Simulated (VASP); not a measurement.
# CsHS (P1) in VASP: molecular dynamics with PBE+D3(BJ)

Aim: the molecular dynamics of CsHS with PBE+D3(BJ).

Program: VASP 6.6.1. These are calculated values, not measurements. Logs are shortened: lines on timing, memory, paths and dates and some standing lists are left out, and cuts for length are marked.

### Step 1. The cell of the first run

The typed cell holds 24 atoms: a = 8.310 Å, b = 8.310 Å, c = 9.163 Å, α = 90.00°, β = 90.00°, γ = 90.00°.

### Step 2. Molecular dynamics, PBE+D3(BJ)

Contents of INCAR:

```
PREC = Accurate ; ENCUT = 520
EDIFF = 1E-5 ; ISMEAR = -1
SIGMA = 0.05 ; LREAL = Auto
LASPH = T ; NELM = 100
ALGO = Normal ; ISIF = 2
LWAVE = F ; LCHARG = T
GGA = PE ; IVDW = 12
NBANDS = 82 ; IBRION = 0
NSW = 40 ; POTIM = 0.75
TEBEG = 1440.0 ; TEEND = 1440.0
ISYM = 0 ; NELMIN = 4
RANDOM_SEED = 633549 0 0 ; MDALGO = 3
LANGEVIN_GAMMA = 50 50 50
```

Contents of KPOINTS:

```
regular mesh
0
Gamma
  1 1 1
```

Contents of POSCAR:

```
CsHS
1.0
    8.3099230000      0.0000000000      0.0000000000
    0.0000000000      8.3099230000      0.0000000000
    0.0000000000      0.0000000000      9.1628880000
Cs H S
8 8 8
Direct
    0.3938550400     -0.0284109600      0.3248989400
   -0.1170415200      0.0628332600      0.2308393000
    0.0380365200     -0.0550704100      0.7916083800
    0.0074340900      0.5002383000      0.1972710700
    0.0547148200      0.5126053400      0.7795680000
    0.5561258000      0.5092840200      0.7589288100
    0.5709695500      0.4896282500      0.1839389000
    0.4858351100     -0.0212413300      0.7585421900
    0.2968376200      0.1661637200      0.1508754300
    0.1975124800      0.5663828700      0.4408382500
    0.1628491400      0.7532575200      0.0269762900
    0.2060525700      0.2741592500      0.4391832000
    0.7123359800      0.6919983200      0.4846124700
    0.7821449300      0.2189888700     -0.2168605500
    0.6910681900      0.2680060900      0.5401306400
    0.7185577800      0.9357042100     -0.0115494300
    0.7612221600      0.2502827300     -0.0711205200
    0.2205931700      0.2040879400      0.0284896000
    0.3020089300      0.2721413600      0.5551110200
    0.8428347000      0.3260418200      0.5306545600
    0.1263941100      0.7257582800      0.4204602200
    0.7353461700      0.8507652200      0.4832765800
    0.7381471900      0.7797266100     -0.0408474300
    0.3225159800      0.7200560600     -0.0075472200
```

Potentials or basis: VASP PAW PBE potentials, release 64 (Cs_sv, H, S).

Launch:

```bash
$ cat potpaw_PBE.64/Cs_sv/POTCAR potpaw_PBE.64/H/POTCAR potpaw_PBE.64/S/POTCAR > POTCAR
$ mpirun -np 1 vasp_gam > vasp.out
```

OUTCAR:

```text
PREC = Accurate
   ENCUT = 520
   EDIFF = 1E-5
   ISMEAR = -1
   LREAL = Auto
   LASPH = T
   NELM = 100
   ISIF = 2
   GGA = PE
   IVDW = 12
   IBRION = 0
   NSW = 40
   POTIM = 0.75
   TEBEG = 1440.0
   ISYM = 0
   NELMIN = 4
 IVDW          = 12

 ion  position               nearest neighbor table
   1  0.394  0.972  0.325-
   2  0.883  0.063  0.231-
   3  0.038  0.945  0.792-
   4  0.007  0.500  0.197-  21 2.94
   5  0.055  0.513  0.780-
   6  0.556  0.509  0.759-
   7  0.571  0.490  0.184-
   8  0.486  0.979  0.759-
   9  0.297  0.166  0.151-  18 1.33
  10  0.198  0.566  0.441-  21 1.46
  11  0.163  0.753  0.027-  24 1.39
  12  0.206  0.274  0.439-  19 1.33
  13  0.712  0.692  0.485-  22 1.33
  14  0.782  0.219  0.783-  17 1.37
  15  0.691  0.268  0.540-  20 1.35
  16  0.719  0.936  0.988-  23 1.33
  17  0.761  0.250  0.929-  14 1.37
  18  0.221  0.204  0.028-   9 1.33
  19  0.302  0.272  0.555-  12 1.33
  20  0.843  0.326  0.531-  15 1.35
  21  0.126  0.726  0.420-  10 1.46   4 2.94
  22  0.735  0.851  0.483-  13 1.33
  23  0.738  0.780  0.959-  16 1.33
  24  0.323  0.720  0.992-  11 1.39

IMPORTANT INFORMATION: All symmetrisations will be switched off!
NOSYMM: (Re-)initialisation of all symmetry stuff for point group C_1.

----------------------------------------------------------------------------------------

                                     Primitive cell

  volume of cell :     632.7416

  direct lattice vectors                    reciprocal lattice vectors
     8.309923000  0.000000000  0.000000000     0.120338058  0.000000000  0.000000000
     0.000000000  8.309923000  0.000000000     0.000000000  0.120338058  0.000000000
     0.000000000  0.000000000  9.162888000     0.000000000  0.000000000  0.109135897

  length of vectors
     8.309923000  8.309923000  9.162888000     0.120338058  0.120338058  0.109135897

  position of ions in fractional coordinates (direct lattice)
     0.393855040  0.971589040  0.324898940
     0.882958480  0.062833260  0.230839300
     0.038036520  0.944929590  0.791608380
     0.007434090  0.500238300  0.197271070
     0.054714820  0.512605340  0.779568000
     0.556125800  0.509284020  0.758928810
[... 16 lines left out ...]
     0.738147190  0.779726610  0.959152570
     0.322515980  0.720056060  0.992452780

  ion indices of the primitive-cell ions
   primitive index   ion index
                 1           1
                 2           2
                 3           3
                 4           4
                 5           5
                 6           6
[... 16 lines left out ...]
                23          23
                24          24

----------------------------------------------------------------------------------------

 KPOINTS: regular mesh

Automatic generation of k-mesh.
 Grid dimensions read from file:
 generate k-points for:    1    1    1

 Generating k-lattice:

  Cartesian coordinates                     Fractional coordinates (reciprocal lattice)
     0.120338058  0.000000000  0.000000000     1.000000000  0.000000000  0.000000000
     0.000000000  0.120338058  0.000000000     0.000000000  1.000000000  0.000000000
     0.000000000  0.000000000  0.109135897     0.000000000  0.000000000  1.000000000

  Length of vectors
     0.120338058  0.120338058  0.109135897

  Shift w.r.t. Gamma in fractional coordinates (k-lattice)
     0.000000000  0.000000000  0.000000000

 Subroutine IBZKPT returns following result:
 ===========================================

 Found      1 irreducible k-points:

 Following reciprocal coordinates:
            Coordinates               Weight
  0.000000  0.000000  0.000000      1.000000
   k-points           NKPTS =      1   k-points in BZ     NKDIM =      1   number of bands    NBANDS=     82
   number of dos      NEDOS =    301   number of ions     NIONS =     24
   total plane-waves  NPLWV = 286720
   dimension x,y,z NGX =    64 NGY =   64 NGZ =   70
   dimension x,y,z NGXF=   128 NGYF=  128 NGZF=  140
   ions per type =               8   8   8
   NGX,Y,Z   is equivalent  to a cutoff of  12.80, 12.80, 12.70 a.u.
   NGXF,Y,Z  is equivalent  to a cutoff of  25.61, 25.61, 25.40 a.u.
 SYSTEM =  unknown system
   PREC   = accura    normal or accurate (medium, high low for compatibility)
   ISTART =      0    job   : 0-new  1-cont  2-samecut
   ICHARG =      2    charge: 1-file 2-atom 10-const
   ISPIN  =      1    spin polarized calculation?
   LNONCOLLINEAR =      F non collinear calculations
   LSORBIT =      F    spin-orbit coupling
   LASPH  =      T    aspherical Exc in radial PAW
   ENCUT  =  520.0 eV  38.22 Ry    6.18 a.u.  15.45 15.45 17.04*2*pi/ulx,y,z
   NELM   =    100;   NELMIN=  4; NELMDL= -5     # of ELM steps
   EDIFF  = 0.1E-04   stopping-criterion for ELM
   LREAL  =      T    real-space projection
   EDIFFG = 0.1E-03   stopping-criterion for IOM
   NSW    =     40    number of steps for IOM
   IBRION =      0    ionic relax: 0-MD 1-quasi-New 2-CG
   NFREE  =      0    steps in history (QN), initial steepest desc. (CG)
   ISIF   =      2    stress and relaxation
   ISYM   =      0    0-nonsym 1-usesym 2-fastsym
   POTIM  = 0.7500    time-step for ionic-motion
   TEBEG  = 1440.0;   TEEND  =1440.0 temperature during run
   PSTRESS=    0.0 pullay stress
   NELECT =     128.0000    total number of electrons
   NUPDOWN=      -1.0000    fix difference up-down
   EMIN   =  10.00;   EMAX   =-10.00  energy-range for DOS
   EFERMI =   0.00;   METHOD = LEGACY
   ISMEAR =    -1;   SIGMA  =   0.05  broadening in eV -4-tet -1-fermi 0-gaus
   EFERMI_NEDOS =   21; number of points for ismear=-14 and -15
   IALGO  =     38    algorithm
   IMIX   =      4    mixing-type and parameters
     AMIX     =   0.40;   BMIX     =  1.00
     AMIX_MAG =   1.60;   BMIX_MAG =  1.00
  volume/ion in A,a.u.               =      26.36       177.91
  Fermi-wavevector in a.u.,A,eV,Ry     =   0.961028  1.816080 12.565998  0.923575
  Thomas-Fermi vector in A             =   2.090364
   LORBIT       =      0    0 simple, 1 ext, 2 COOP (PROOUT), +10 PAW based schemes
   GGA     = PE    functional components
   LHFCALC =     F    Hartree Fock is set to
   AEXX    =    0.0000 exact exchange contribution
   IVDW    =    12    specifies the selected vdW correction
   LEPSILON=     F    determine dielectric tensor
   LRPA    =     F    only Hartree local field effects (RPA)
 molecular dynamics for ions
 non-spin polarized calculation
  energy-cutoff  :      520.00
  volume of cell :      632.74
 maximum number of plane-waves:      8528
 NGX is ok and might be reduce to    64
   NGX = 31   NGY = 31   NGZ = 35

--------------------------------------- Ionic step        1  -------------------------------------------

 number of electron     128.0000001 magnetization

 Free energy of the ion-electron system (eV)
  ---------------------------------------------------
  ext. energy  EPLUGINS =         0.00000000
  ---------------------------------------------------
  free energy    TOTEN  =       -81.31778904 eV

  energy without entropy =      -81.31778904  energy(sigma->0) =      -81.31778904

------------------------ aborting loop because EDIFF is reached ----------------------------------------

 Edisp (eV)   -3.94466

 E8    (eV) :    -1.8860

  FORCE on cell =-STRESS in cart. coord.  units (eV):
  Direction    XX          YY          ZZ          XY          YZ          ZX
  --------------------------------------------------------------------------------------
  -------------------------------------------------------------------------------------
  Total      11.83666    10.22039     5.84749     1.38631    -0.51352     2.09006
  in kB      29.97184    25.87925    14.80655     3.51031    -1.30030     5.29228
  external pressure =       23.55 kB  Pullay stress =        0.00 kB

 VOLUME and BASIS-vectors are now :
 -----------------------------------------------------------------------------
  energy-cutoff  :      520.00
  volume of cell :      632.74
      direct lattice vectors                 reciprocal lattice vectors
     8.309923000  0.000000000  0.000000000     0.120338058  0.000000000  0.000000000
     0.000000000  8.309923000  0.000000000     0.000000000  0.120338058  0.000000000
     0.000000000  0.000000000  9.162888000     0.000000000  0.000000000  0.109135897
[... 178 lines left out ...]
  energy  without entropy=      -84.9083123388  energy(sigma->0) =      -84.90831234

  ENERGY OF THE ELECTRON-ION-THERMOSTAT SYSTEM (eV)
  ---------------------------------------------------
% ion-electron   TOTEN  =       -84.908312  see above
  kinetic energy EKIN   =         4.562994
  kin. lattice  EKIN_LAT=         0.000000  (temperature 1470.86 K)
  nose potential ES     =         0.000000
  nose kinetic   EPS    =         0.000000
  ---------------------------------------------------
  total energy   ETOTAL =       -80.345318 eV

[... ionic steps 4 to 37 ...]

--------------------------------------- Ionic step       38  -------------------------------------------

 number of electron     127.9999998 magnetization

------------------------ aborting loop because EDIFF is reached ----------------------------------------

 Edisp (eV)   -3.93803

 E8    (eV) :    -1.8834

  FORCE on cell =-STRESS in cart. coord.  units (eV):
  Direction    XX          YY          ZZ          XY          YZ          ZX
  --------------------------------------------------------------------------------------
  -------------------------------------------------------------------------------------
  Total      17.87680    15.65055     6.27925     5.47210     0.64420    -0.88016
  in kB      45.26620    39.62906    15.89981    13.85601     1.63120    -2.22868
  external pressure =       33.60 kB  Pullay stress =        0.00 kB
[... 117 lines left out ...]
  ENERGY OF THE ELECTRON-ION-THERMOSTAT SYSTEM (eV)
  ---------------------------------------------------
% ion-electron   TOTEN  =       -84.049288  see above
  kinetic energy EKIN   =         4.319207
  kin. lattice  EKIN_LAT=         0.000000  (temperature 1392.28 K)
  nose potential ES     =         0.000000
  nose kinetic   EPS    =         0.000000
  ---------------------------------------------------
  total energy   ETOTAL =       -79.730080 eV

--------------------------------------- Ionic step       40  -------------------------------------------

 number of electron     127.9999998 magnetization

 Free energy of the ion-electron system (eV)
  ---------------------------------------------------
  ext. energy  EPLUGINS =         0.00000000
  ---------------------------------------------------
  free energy    TOTEN  =       -80.03047888 eV

  energy without entropy =      -80.03047888  energy(sigma->0) =      -80.03047888

 E-fermi :   2.4869     XC(G=0):  -7.9580

 val. band max:        1.3305690810   @ k =   0.0000   0.0000   0.0000
 cond. band min:       3.6251417558   @ k =   0.0000   0.0000   0.0000
 fundamental gap:      2.2945726748
 Fermi energy:         2.4869472363

 k-point     1 :       0.0000    0.0000    0.0000
  band No.  band energies     occupation
      1     -20.4363      2.00000
      2     -20.1376      2.00000
      3     -20.0881      2.00000
      4     -20.0313      2.00000
      5     -20.0003      2.00000
      6     -19.8944      2.00000
[... 68 lines left out ...]
     75       5.6237      0.00000
     76       5.7321      0.00000
 [bands above 76 left out]

------------------------ aborting loop because EDIFF is reached ----------------------------------------

 Edisp (eV)   -3.93809

 E8    (eV) :    -1.8836

  FORCE on cell =-STRESS in cart. coord.  units (eV):
  Direction    XX          YY          ZZ          XY          YZ          ZX
  --------------------------------------------------------------------------------------
  -------------------------------------------------------------------------------------
  Total      18.08466    18.31555     6.81529     3.25046     0.45649    -2.32405
  in kB      45.79252    46.37717    17.25714     8.23055     1.15590    -5.88477
  external pressure =       36.48 kB  Pullay stress =        0.00 kB

 VOLUME and BASIS-vectors are now :
 -----------------------------------------------------------------------------
  energy-cutoff  :      520.00
  volume of cell :      632.74
      direct lattice vectors                 reciprocal lattice vectors
     8.309923000  0.000000000  0.000000000     0.120338058  0.000000000  0.000000000
     0.000000000  8.309923000  0.000000000     0.000000000  0.120338058  0.000000000
     0.000000000  0.000000000  9.162888000     0.000000000  0.000000000  0.109135897
[... 30 lines left out ...]
  FREE ENERGIE OF THE ION-ELECTRON SYSTEM (eV)
  ---------------------------------------------------
  free  energy   TOTEN  =       -83.9685683548 eV

  energy  without entropy=      -83.9685683543  energy(sigma->0) =      -83.96856835

  ENERGY OF THE ELECTRON-ION-THERMOSTAT SYSTEM (eV)
  ---------------------------------------------------
% ion-electron   TOTEN  =       -83.968568  see above
  kinetic energy EKIN   =         4.249163
  kin. lattice  EKIN_LAT=         0.000000  (temperature 1369.70 K)
  nose potential ES     =         0.000000
  nose kinetic   EPS    =         0.000000
  ---------------------------------------------------
  total energy   ETOTAL =       -79.719405 eV
```

It took 37 min on 1 thread of Intel Xeon Platinum 8259CL at 2.50GHz (Skylake/Cascade Lake), shared host; peak memory 0.71 GiB.

What came out:

```
Dispersion energy per atom : -0.164 eV
```

The path:
```csv
step,potential energy change (eV),largest force (eV/Å),pressure (GPa),volume (Å³),temperature (K)
1,0.0000,2.2493,2.36,632.74,1466
2,0.0543,2.9620,2.86,632.74,1477
3,0.3541,5.0238,3.29,632.74,1471
4,0.7532,6.2409,3.62,632.74,1455
5,0.9256,5.7873,3.73,632.74,1405
6,0.8349,6.4328,3.62,632.74,1453
7,0.5733,5.1412,3.23,632.74,1531
8,0.3321,2.7327,2.75,632.74,1599
9,0.3062,2.5660,2.25,632.74,1579
10,0.4807,2.4877,1.88,632.74,1540
11,0.7474,2.9789,1.68,632.74,1428
12,1.0282,3.1988,1.63,632.74,1266
13,1.3020,3.3102,1.76,632.74,1171
14,1.5145,3.3793,1.94,632.74,1107
15,1.6290,4.4984,2.12,632.74,1139
16,1.4808,4.9062,2.28,632.74,1246
17,1.0868,4.0663,2.41,632.74,1346
18,0.6707,2.6419,2.57,632.74,1498
19,0.4516,1.9506,2.94,632.74,1587
20,0.5208,3.5646,3.34,632.74,1540
21,0.6847,4.9180,3.64,632.74,1493
22,0.8463,5.2589,3.77,632.74,1345
23,0.8388,4.1355,3.73,632.74,1189
24,0.7475,4.9192,3.53,632.74,1140
25,0.6231,4.6839,3.21,632.74,1152
26,0.4714,3.2774,2.84,632.74,1200
27,0.3784,1.8328,2.53,632.74,1349
28,0.4980,2.3923,2.27,632.74,1380
29,0.7199,2.7988,2.08,632.74,1316
30,0.8777,2.9440,2.09,632.74,1286
31,0.9583,2.9139,2.14,632.74,1272
32,0.9713,2.8910,2.22,632.74,1365
33,0.9695,2.8975,2.28,632.74,1401
34,0.9564,3.0076,2.41,632.74,1390
35,0.9569,3.0434,2.58,632.74,1387
36,0.9545,2.9164,2.81,632.74,1357
37,0.9544,2.9077,3.09,632.74,1361
38,1.0322,4.0239,3.36,632.74,1417
39,1.2132,4.7136,3.58,632.74,1392
40,1.2939,5.9994,3.65,632.74,1370
```

Caveat: the k points lie up to 0.76 Å⁻¹ apart; spin-orbit coupling is left out, which moves the levels of the heavy elements.
